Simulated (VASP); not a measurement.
# HoN (Fm-3m) in VASP: notebook, part 2 of 2

VASP 6.6.1. The steps go on from the part before.

## Step 3: Single point, LDA+U, collinear spin, ferromagnetic start

INCAR reads:

```
  ALGO = Normal
  EDIFF = 1E-6
  ENCUT = 600
  GGA = CA
  GGA_COMPAT = F
  ISIF = 2
  ISMEAR = -1
  ISPIN = 2
  LASPH = T
  LCHARG = T
  LDAU = T
  LDAUJ = 0 0
  LDAUL = 3 -1
  LDAUPRINT = 1
  LDAUTYPE = 2
  LDAUU = 5.4 0
  LELF = T
  LMAXMIX = 6
  LORBIT = 11
  LREAL = F
  LVHAR = T
  LWAVE = F
  MAGMOM = 4.53 0
  NBANDS = 24
  NELM = 200
  NUPDOWN = 4.53
  PREC = Accurate
  SIGMA = 0.1
```

KPOINTS reads:

```
k-points
0
Gamma
  8 8 8
```

POSCAR reads:

```
HoN
1.0
    0.0000000000      2.4370000000      2.4370000000
    2.4370000000      0.0000000000      2.4370000000
    2.4370000000      2.4370000000      0.0000000000
Ho N
1 1
Direct
    0.0000000000      0.0000000000      0.0000000000
    0.5000000000      0.5000000000      0.5000000000
```

Potentials or basis: VASP PAW PBE potentials, release 64 (Ho, N).

Started as:

```bash
> cat potpaw_PBE.64/Ho/POTCAR potpaw_PBE.64/N/POTCAR > POTCAR
> mpirun -np 1 vasp_std > vasp.out
```

OUTCAR:

```text
EDIFF = 1E-6
   ENCUT = 600
   GGA = CA
   ISIF = 2
   ISMEAR = -1
   ISPIN = 2
   LASPH = T
   LORBIT = 11
   LREAL = F
   NELM = 200
   NUPDOWN = 4.53
   PREC = Accurate

 ion  position               nearest neighbor table
   1  0.000  0.000  0.000-   2 2.44   2 2.44   2 2.44   2 2.44   2 2.44   2 2.44
   2  0.500  0.500  0.500-   1 2.44   1 2.44   1 2.44   1 2.44   1 2.44   1 2.44

  LATTYP: Found a face centered cubic cell.
 ALAT       =     4.8740000000

  Lattice vectors:

 A1 = (   0.0000000000,   2.4370000000,   2.4370000000)
 A2 = (   2.4370000000,   0.0000000000,   2.4370000000)
 A3 = (   2.4370000000,   2.4370000000,   0.0000000000)

Analysis of symmetry for initial positions (statically):
=====================================================================
 Subroutine PRICEL returns:
 Original cell was already a primitive cell.

 Routine SETGRP: Setting up the symmetry group for a
 face centered cubic supercell.

 Subroutine GETGRP returns: Found 48 space group operations
 (whereof 48 operations were pure point group operations)
 out of a pool of 48 trial point group operations.

The static configuration has the point symmetry O_h .

Analysis of symmetry for dynamics (positions and initial velocities):
=====================================================================
 Subroutine PRICEL returns:
 Original cell was already a primitive cell.

 Routine SETGRP: Setting up the symmetry group for a
 face centered cubic supercell.

 Subroutine GETGRP returns: Found 48 space group operations
 (whereof 48 operations were pure point group operations)
 out of a pool of 48 trial point group operations.
[... 195 lines left out ...]
  o =  0.9987  v =  0.7906  0.0000  0.6124  0.0000  0.0000  0.0000 -0.0000  0.0000  0.0000  0.0000  0.0000  0.0000  0.0000  0.0000      0.0000  0.0000  0.0000  0.0000  0.0000  0.0000  0.0000  0.0000  0.0000  0.0000  0.0000  0.0000  0.0000  0.0000

 number of electron      26.0000001 magnetization       4.5300001

 Free energy of the ion-electron system (eV)
  ---------------------------------------------------
  ext. energy  EPLUGINS =         0.00000000
  ---------------------------------------------------
  free energy    TOTEN  =       -17.76731036 eV

  energy without entropy =      -17.72870518  energy(sigma->0) =      -17.74800777

 E-fermi :   2.2329     XC(G=0): -12.3704

 val. band max:        5.4607276896   @ k =   0.2500   0.1250   0.0000
 cond. band min:       2.2872768035   @ k =   0.3750   0.2500   0.0000
 fundamental gap:     -3.1734508861
 Fermi energy:         5.4759175429

 spin component 1

 k-point     1 :       0.0000    0.0000    0.0000
  band No.  band energies     occupation
      1     -44.3248      1.00000
      2     -18.8788      1.00000
      3     -18.8788      1.00000
      4     -18.8788      1.00000
      5     -10.1507      1.00000
      6      -3.3865      1.00000
[... 1289 lines left out ...]
     23      18.8812      0.00000
     24      19.0233      0.00000

 [... further k-points ...]

------------------------ aborting loop because EDIFF is reached ----------------------------------------

  FORCE on cell =-STRESS in cart. coord.  units (eV):
  Direction    XX          YY          ZZ          XY          YZ          ZX
  --------------------------------------------------------------------------------------
  -------------------------------------------------------------------------------------
  Total       -1.6271808     -1.6271808     -1.6271808      0.0000000      0.0000000      0.0000000
  in kB      -90.0637028    -90.0637028    -90.0637028      0.0000000      0.0000000      0.0000000
  external PRESSURE =     -90.0637028 kB  Pullay stress =       0.0000000 kB

 VOLUME and BASIS-vectors are now :
 -----------------------------------------------------------------------------
  energy-cutoff  :      600.00
  volume of cell :       28.95
      direct lattice vectors                 reciprocal lattice vectors
     0.000000000  2.437000000  2.437000000    -0.205170291  0.205170291  0.205170291
     2.437000000  0.000000000  2.437000000     0.205170291 -0.205170291  0.205170291
     2.437000000  2.437000000  0.000000000     0.205170291  0.205170291 -0.205170291

 POSITION                                       TOTAL-FORCE (eV/Angst)
 -----------------------------------------------------------------------------------
      0.00000      0.00000      0.00000         0.000000     -0.000000      0.000000
      2.43700      2.43700      2.43700        -0.000000      0.000000     -0.000000
 -----------------------------------------------------------------------------------
    total drift:                               -0.000000      0.000000      0.000000

  FREE ENERGIE OF THE ION-ELECTRON SYSTEM (eV)
  ---------------------------------------------------
  free  energy   TOTEN  =       -17.7673103617 eV

  energy  without entropy=      -17.7287051834  energy(sigma->0) =      -17.74800777

 total charge

# of ion       s       p       d       f       tot
--------------------------------------------------
    1        2.072   5.772   0.647   9.972  18.463
    2        1.232   2.362   0.000   0.000   3.594
--------------------------------------------------
tot          3.304   8.134   0.647   9.972  22.057

 magnetization (x)

# of ion       s       p       d       f       tot
--------------------------------------------------
    1        0.002  -0.016   0.124   3.963   4.072
    2        0.001   0.160   0.000   0.000   0.160
--------------------------------------------------
tot          0.003   0.143   0.124   3.963   4.233
```

OSZICAR:

```text
N       E                     dE             d eps       ncg     rms          rms(c)
DAV:   1     0.156807686703E+03    0.15681E+03   -0.10222E+04  3984   0.660E+03
DAV:   2     0.129511569565E+01   -0.15551E+03   -0.13971E+03  3832   0.640E+02
[... 27 lines left out ...]
DAV:  30    -0.177672792550E+02   -0.27744E-04   -0.16373E-04  5008   0.372E-01    0.133E-01
DAV:  31    -0.177673299342E+02   -0.50679E-04   -0.24771E-05  4864   0.123E-01    0.462E-01
DAV:  32    -0.177673216009E+02    0.83332E-05   -0.88815E-06  4312   0.808E-02    0.356E-01
DAV:  33    -0.177673168876E+02    0.47133E-05   -0.10296E-05  3720   0.135E-01    0.177E-01
DAV:  34    -0.177673110846E+02    0.58030E-05   -0.15527E-05  4856   0.148E-01    0.105E-01
DAV:  35    -0.177673103617E+02    0.72291E-06   -0.37880E-06  3840   0.716E-02
   1 F= -.17767310E+02 E0= -.17748008E+02  d E =-.386052E-01  mag=     4.5300
```

Wall time 2.2 min (1 thread of Intel Xeon 8481C, shared host); peak memory 0.19 GiB.

Results:

| Quantity | Value |
| --- | --- |
| Free energy | -17.7673 eV |
| Pressure | -9.0 GPa |
| Net moment | 4.53 μB per cell |
| Site moments | Ho +4.07; N +0.16 μB |
| Valence electrons inside the program's atomic spheres | Ho 18.46; N 3.59 |

Eigenvalues of the final occupation matrices:
```tsv
site	spin	trace	eigenvalues
site 1 f	1	6.97	0.99 0.99 0.99 0.99 1.00 1.00 1.00
site 1 f	2	3.01	0.00 0.01 0.01 0.01 0.99 0.99 0.99
```

Caveat: the magnetic or orbital state may not be the lowest; the cell stands under tension; the PAW data sets were made with another functional, which shifts forces and pressure a little; spin-orbit coupling is left out, which moves the levels of the heavy elements; the total moment is fixed, so each spin has its own Fermi level and the state may be an excited one.

## Step 4: Single point, LDA+U, collinear spin, ferromagnetic start

INCAR reads:

```
SYSTEM = HoN
ALGO = Normal
EDIFF = 1E-6
ENCUT = 600
GGA = CA
GGA_COMPAT = .False.
ISIF = 2
ISMEAR = -1
ISPIN = 2
LASPH = .True.
LCHARG = .True.
LDAU = .True.
LDAUJ = 0 0
LDAUL = 3 -1
LDAUPRINT = 1
LDAUTYPE = 2
LDAUU = 5.4 0
LELF = .True.
LMAXMIX = 6
LORBIT = 11
LREAL = .False.
LVHAR = .True.
LWAVE = .False.
MAGMOM = 4 0
NBANDS = 24
NELM = 200
PREC = Accurate
SIGMA = 0.1
```

KPOINTS reads:

```
k-points
0
Gamma
  8 8 8
  0 0 0
```

POSCAR is that of step 3.

Potentials or basis: VASP PAW PBE potentials, release 64 (Ho, N).

Started as:

```bash
> cat potpaw_PBE.64/Ho/POTCAR potpaw_PBE.64/N/POTCAR > POTCAR
> mpirun -np 1 vasp_std > vasp.out
```

OUTCAR:

```text
SYSTEM = HoN
   EDIFF = 1E-6
   ENCUT = 600
   GGA = CA
   ISIF = 2
   ISMEAR = -1
   ISPIN = 2
   LASPH = .True.
   LORBIT = 11
   LREAL = .False.
   NELM = 200
   PREC = Accurate

 ion  position               nearest neighbor table
   1  0.000  0.000  0.000-   2 2.44   2 2.44   2 2.44   2 2.44   2 2.44   2 2.44
   2  0.500  0.500  0.500-   1 2.44   1 2.44   1 2.44   1 2.44   1 2.44   1 2.44

  LATTYP: Found a face centered cubic cell.
 ALAT       =     4.8740000000

  Lattice vectors:

 A1 = (   0.0000000000,   2.4370000000,   2.4370000000)
 A2 = (   2.4370000000,   0.0000000000,   2.4370000000)
 A3 = (   2.4370000000,   2.4370000000,   0.0000000000)

Analysis of symmetry for initial positions (statically):
=====================================================================
 Subroutine PRICEL returns:
 Original cell was already a primitive cell.

 Routine SETGRP: Setting up the symmetry group for a
 face centered cubic supercell.

 Subroutine GETGRP returns: Found 48 space group operations
 (whereof 48 operations were pure point group operations)
 out of a pool of 48 trial point group operations.

The static configuration has the point symmetry O_h .

Analysis of symmetry for dynamics (positions and initial velocities):
=====================================================================
 Subroutine PRICEL returns:
 Original cell was already a primitive cell.

 Routine SETGRP: Setting up the symmetry group for a
 face centered cubic supercell.

 Subroutine GETGRP returns: Found 48 space group operations
 (whereof 48 operations were pure point group operations)
 out of a pool of 48 trial point group operations.

The dynamic configuration has the point symmetry O_h .

Analysis of structural, dynamic, and magnetic symmetry:
[... 191 lines left out ...]
  o =  0.9979  v = -0.7906 -0.0000 -0.6124  0.0000  0.0000 -0.0000 -0.0000  0.0000  0.0000  0.0000  0.0000  0.0000  0.0000  0.0000      0.0000  0.0000  0.0000  0.0000  0.0000  0.0000  0.0000  0.0000  0.0000  0.0000  0.0000  0.0000  0.0000  0.0000

 number of electron      26.0000001 magnetization       3.9974071

 Free energy of the ion-electron system (eV)
  ---------------------------------------------------
  ext. energy  EPLUGINS =         0.00000000
  ---------------------------------------------------
  free energy    TOTEN  =       -18.34888922 eV

  energy without entropy =      -18.34582703  energy(sigma->0) =      -18.34735812

 E-fermi :   3.2455     XC(G=0): -12.3527

 val. band max:        3.1149167591   @ k =   0.5000   0.5000   0.0000
 cond. band min:       3.3262159926   @ k =   0.0000   0.0000   0.0000
 fundamental gap:      0.2112992334
 Fermi energy:         3.2454746623

 spin component 1

 k-point     1 :       0.0000    0.0000    0.0000
  band No.  band energies     occupation
      1     -44.3164      1.00000
      2     -18.8701      1.00000
      3     -18.8701      1.00000
      4     -18.8701      1.00000
      5      -9.7979      1.00000
      6      -3.3052      1.00000
[... 1289 lines left out ...]
     23      18.7992      0.00000
     24      18.9317      0.00000

 [... further k-points ...]

------------------------ aborting loop because EDIFF is reached ----------------------------------------

  FORCE on cell =-STRESS in cart. coord.  units (eV):
  Direction    XX          YY          ZZ          XY          YZ          ZX
  --------------------------------------------------------------------------------------
  -------------------------------------------------------------------------------------
  Total       -1.6345459     -1.6345459     -1.6345459      0.0000000      0.0000000      0.0000000
  in kB      -90.4713583    -90.4713583    -90.4713583      0.0000000      0.0000000      0.0000000
  external PRESSURE =     -90.4713583 kB  Pullay stress =       0.0000000 kB

 VOLUME and BASIS-vectors are now :
 -----------------------------------------------------------------------------
  energy-cutoff  :      600.00
  volume of cell :       28.95
      direct lattice vectors                 reciprocal lattice vectors
     0.000000000  2.437000000  2.437000000    -0.205170291  0.205170291  0.205170291
     2.437000000  0.000000000  2.437000000     0.205170291 -0.205170291  0.205170291
     2.437000000  2.437000000  0.000000000     0.205170291  0.205170291 -0.205170291

 POSITION                                       TOTAL-FORCE (eV/Angst)
 -----------------------------------------------------------------------------------
      0.00000      0.00000      0.00000        -0.000000      0.000000      0.000000
      2.43700      2.43700      2.43700         0.000000     -0.000000     -0.000000
 -----------------------------------------------------------------------------------
    total drift:                               -0.000000      0.000000      0.000000

  FREE ENERGIE OF THE ION-ELECTRON SYSTEM (eV)
  ---------------------------------------------------
  free  energy   TOTEN  =       -18.3488892155 eV

  energy  without entropy=      -18.3458270305  energy(sigma->0) =      -18.34735812

 total charge

# of ion       s       p       d       f       tot
--------------------------------------------------
    1        2.075   5.788   0.596   9.993  18.452
    2        1.224   2.390   0.000   0.000   3.614
--------------------------------------------------
tot          3.299   8.178   0.596   9.993  22.066

 magnetization (x)

# of ion       s       p       d       f       tot
--------------------------------------------------
    1        0.003  -0.024   0.034   3.932   3.944
    2       -0.003  -0.025   0.000   0.000  -0.028
--------------------------------------------------
tot         -0.000  -0.049   0.034   3.932   3.916
```

Run time: 3.7 min. Hardware: 1 thread of Intel Xeon (Emerald Rapids), shared host; peak memory 0.19 GiB.

Results:

- Free energy: -18.3489 eV
- Pressure: -9.0 GPa
- Band gap on the k mesh: zero (filled and empty bands overlap)
- Net moment: 4.00 μB per cell
- Site moments: Ho +3.94; N -0.03 μB
- Valence electrons inside the program's atomic spheres: Ho 18.45; N 3.61

Eigenvalues of the final occupation matrices:
| site | spin | trace | eigenvalues |
| --- | --- | --- | --- |
| site 1 f | 1 | 6.97 | 0.99 0.99 0.99 0.99 1.00 1.00 1.00 |
| site 1 f | 2 | 3.03 | 0.00 0.02 0.02 0.02 0.99 0.99 0.99 |

Caveat: the magnetic or orbital state may not be the lowest; the cell stands under tension; the PAW data sets were made with another functional, which shifts forces and pressure a little; spin-orbit coupling is left out, which moves the levels of the heavy elements. The state reached can hang on the start; a lower one may exist.

## Step 5: Single point, LDA+U, collinear spin, ferromagnetic start

INCAR reads:

```
PREC = Accurate
ENCUT = 600
EDIFF = 1E-6
ISMEAR = -1
SIGMA = 0.1
LREAL = False
LASPH = True
NELM = 200
ALGO = Normal
ISIF = 2
LWAVE = False
LCHARG = False
ISPIN = 2
MAGMOM = 3.02 0
LORBIT = 11
NUPDOWN = 3.02
LMAXMIX = 6
LDAU = True
LDAUTYPE = 2
LDAUL = 3 -1
LDAUU = 5.4 0
LDAUJ = 0 0
LDAUPRINT = 1
GGA = CA
NBANDS = 24
GGA_COMPAT = False
```

KPOINTS reads:

```
Automatic mesh
0
Gamma
  8 8 8
```

POSCAR is that of step 4.

Started as:

```bash
> cat potpaw_PBE.64/Ho/POTCAR potpaw_PBE.64/N/POTCAR > POTCAR
> mpirun -np 1 vasp_std > vasp.out
```

It took 2.1 min on 1 thread of Intel Xeon 8481C, shared host; peak memory 0.19 GiB.

It converged, with:

- Free energy: -17.1247 eV
- Pressure: -7.5 GPa
- Net moment: 3.02 μB per cell
- Site moments: Ho +3.63; N -0.33 μB
- Valence electrons inside the program's atomic spheres: Ho 18.55; N 3.58

Eigenvalues of the final occupation matrices:
```csv
site,spin,trace,eigenvalues
site 1 f,1,6.94,0.99 0.99 0.99 0.99 0.99 0.99 0.99
site 1 f,2,3.17,0.03 0.06 0.06 0.06 0.99 0.99 0.99
```

Caveat: the magnetic or orbital state may not be the lowest; the cell stands under tension; the PAW data sets were made with another functional, which shifts forces and pressure a little; spin-orbit coupling is left out, which moves the levels of the heavy elements; the total moment is fixed, so each spin has its own Fermi level and the state may be an excited one. The state reached can hang on the start; a lower one may exist.

## Step 6: The runs side by side

| fixed moment (μB) | pressure (GPa) | moment (μB) |
| --- | --- | --- |
| - | -9.0 | 4.00 |
| 4.53 | -9.0 | 4.53 |
| 3.02 | -7.5 | 3.02 |

Alike in all rows: task single point; level LDA+U; potentials or basis VASP PAW PBE potentials, release 64 (Ho, N); spin collinear, ferromagnetic start; Ho f U = 5.4 eV; cell as given; k mesh 8 × 8 × 8; cutoff (eV) 600; smearing fermi-dirac 0.1 eV.

Caveats: the magnetic or orbital state may not be the lowest; the cell stands under tension; the PAW data sets were made with another functional, which shifts forces and pressure a little; spin-orbit coupling is left out, which moves the levels of the heavy elements; the total moment is fixed, so each spin has its own Fermi level and the state may be an excited one (at least some runs).

Total energies depend on the potentials used, so only differences within one code and one set of settings carry meaning.

The gap in the log of VASP goes by the Fermi energy; the results here count the filled bands.